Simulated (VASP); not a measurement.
# FePbO₃: spin-polarised run without U

FePbO₃, Pm-3m (no. 221), 10 atoms in the cell. PBEsol; PAW potentials Pb_d, Fe, O (PBE set).

Form of DFT+U: none; U: none; Moments started: antiparallel.

## Input

INCAR:
```
PREC     = Accurate       # precision mode
ENCUT    = 520            # plane-wave cutoff, eV
EDIFF    = 1E-6           # SCF threshold, eV
NELM     = 200            # most SCF steps
ALGO     = Normal         # electronic algorithm
ISMEAR   = 0              # smearing method
SIGMA    = 0.05           # smearing width, eV
LREAL    = False          # projectors in reciprocal space
LASPH    = True           # aspherical terms in the spheres
LMAXMIX  = 4              # l up to which the mixer works
LORBIT   = 11             # projections on sites
LWAVE    = False          # write WAVECAR
LCHARG   = False          # write CHGCAR
GGA      = PS             # functional
ISPIN    = 2              # spin polarisation
MAGMOM   = 0 0 4 -4 0 0 0 0 0 0 # initial moments
ISIF     = 2              # what is computed and relaxed
AMIX     = 0.2          
BMIX     = 1E-4         
AMIX_MAG = 0.8          
BMIX_MAG = 1E-4          
```

KPOINTS:
```
k-points
0
Gamma
  6 6 6
```

POSCAR:
```
FePbO3
1.0
    3.9475440000      3.9475440000      0.0000000000
    3.9475440000      0.0000000000      3.9475440000
    3.9475440000      0.0000000000     -3.9475440000
Pb Fe O
2 2 6
Direct
    0.0000000000      0.0000000000      0.0000000000
    0.0000000000      0.5000000000      0.5000000000
    0.5000000000      0.2500000000      0.7500000000
    0.5000000000      0.7500000000      0.2500000000
    0.5000000000      0.0000000000      0.5000000000
    0.5000000000      0.5000000000      0.0000000000
    0.0000000000      0.5000000000      0.0000000000
    0.0000000000      0.0000000000      0.5000000000
    0.5000000000      0.0000000000      0.0000000000
    0.5000000000      0.5000000000      0.5000000000
```

Commands:
```
cat potpaw_PBE.64/Pb_d/POTCAR potpaw_PBE.64/Fe/POTCAR potpaw_PBE.64/O/POTCAR > POTCAR
mpirun -np 4 vasp_std > vasp.out
```

## Result

- Gap (eV): 0.00
- Largest site moment (muB): 2.83

The moments started antiparallel.

Limits: The cell is the same for all forms and was relaxed for none; one set of starting moments was run, so another spin state or magnetic order may lie lower; functionals without U often close the gap of such magnetic crystals.

VASP 6.6.1 took 69 s on 4 cores (Intel Xeon 6975P-C (Granite Rapids)), a shared host.
